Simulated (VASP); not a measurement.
Wanted: the native input for a VASP 6.6.1 run.

| Item | Value |
| --- | --- |
| Task | single point |
| Functional | PBE |
| Potentials or basis | VASP PAW PBE potentials, release 64 (I, Fe) |
| Cutoff | 520 eV |
| k mesh | 8 × 8 × 4 |
| Occupations | gaussian, width 0.024 eV |
| Spin | collinear spin, ferromagnetic start |
| Starting moments | [0.0, 0.0, 3.0] μB |
| Further INCAR settings | ALGO = Normal; EDIFF = 1e-06 |

The structure of FeI2 lies in POSCAR:

```
FeI2
1.0
    4.0400000000      0.0000000000      0.0000000000
   -2.0200000000      3.4987426313      0.0000000000
    0.0000000000      0.0000000000      6.7500000000
I Fe
2 1
Direct
    0.6666666667      0.3333333333      0.7500000000
    0.3333333333      0.6666666667      0.2500000000
    0.0000000000      0.0000000000      0.0000000000
```

One way to write it, as run:

INCAR

```
ALGO = Normal
EDIFF = 1E-6
ENCUT = 520
GGA = PE
ISIF = 2
ISMEAR = 0
ISPIN = 2
LASPH = True
LCHARG = True
LELF = True
LMAXMIX = 4
LORBIT = 11
LREAL = False
LVHAR = True
LWAVE = False
MAGMOM = 0 0 3
NELM = 100
PREC = Accurate
SIGMA = 0.024
```

KPOINTS

```
k-points
0
Gamma
  8 8 4
```

Potentials or basis: VASP PAW PBE potentials, release 64 (I, Fe).

Run with:

```bash
$ cat potpaw_PBE.64/I/POTCAR potpaw_PBE.64/Fe/POTCAR > POTCAR
$ mpirun -np 1 vasp_std > vasp.out
```

Results of the run:

```json
{"Pressure": "-1.2 GPa", "Largest force": "0.587 eV/Å", "Band gap on the k mesh": "none (metal or under the smearing width)", "Net moment": "4.00 μB per cell", "Site moments": "I +0.16; Fe +3.42 μB", "Valence electrons inside the program's atomic spheres": "I 4.29; Fe 6.57"}
```

Caveat: the cell's inner coordinates are idealised or old, which leaves forces on the atoms; this functional lacks dispersion, which binds the layers, so the pressure and a relaxed spacing across them are unreliable; semilocal functionals often make such compounds metallic where correlation or magnetic order opens a gap, which also shifts bond lengths.

Wall time 60 s on 1 thread of Intel(R) Xeon(R) 6975P-C (Granite Rapids), with other jobs on the host, peak memory 0.29 GiB.
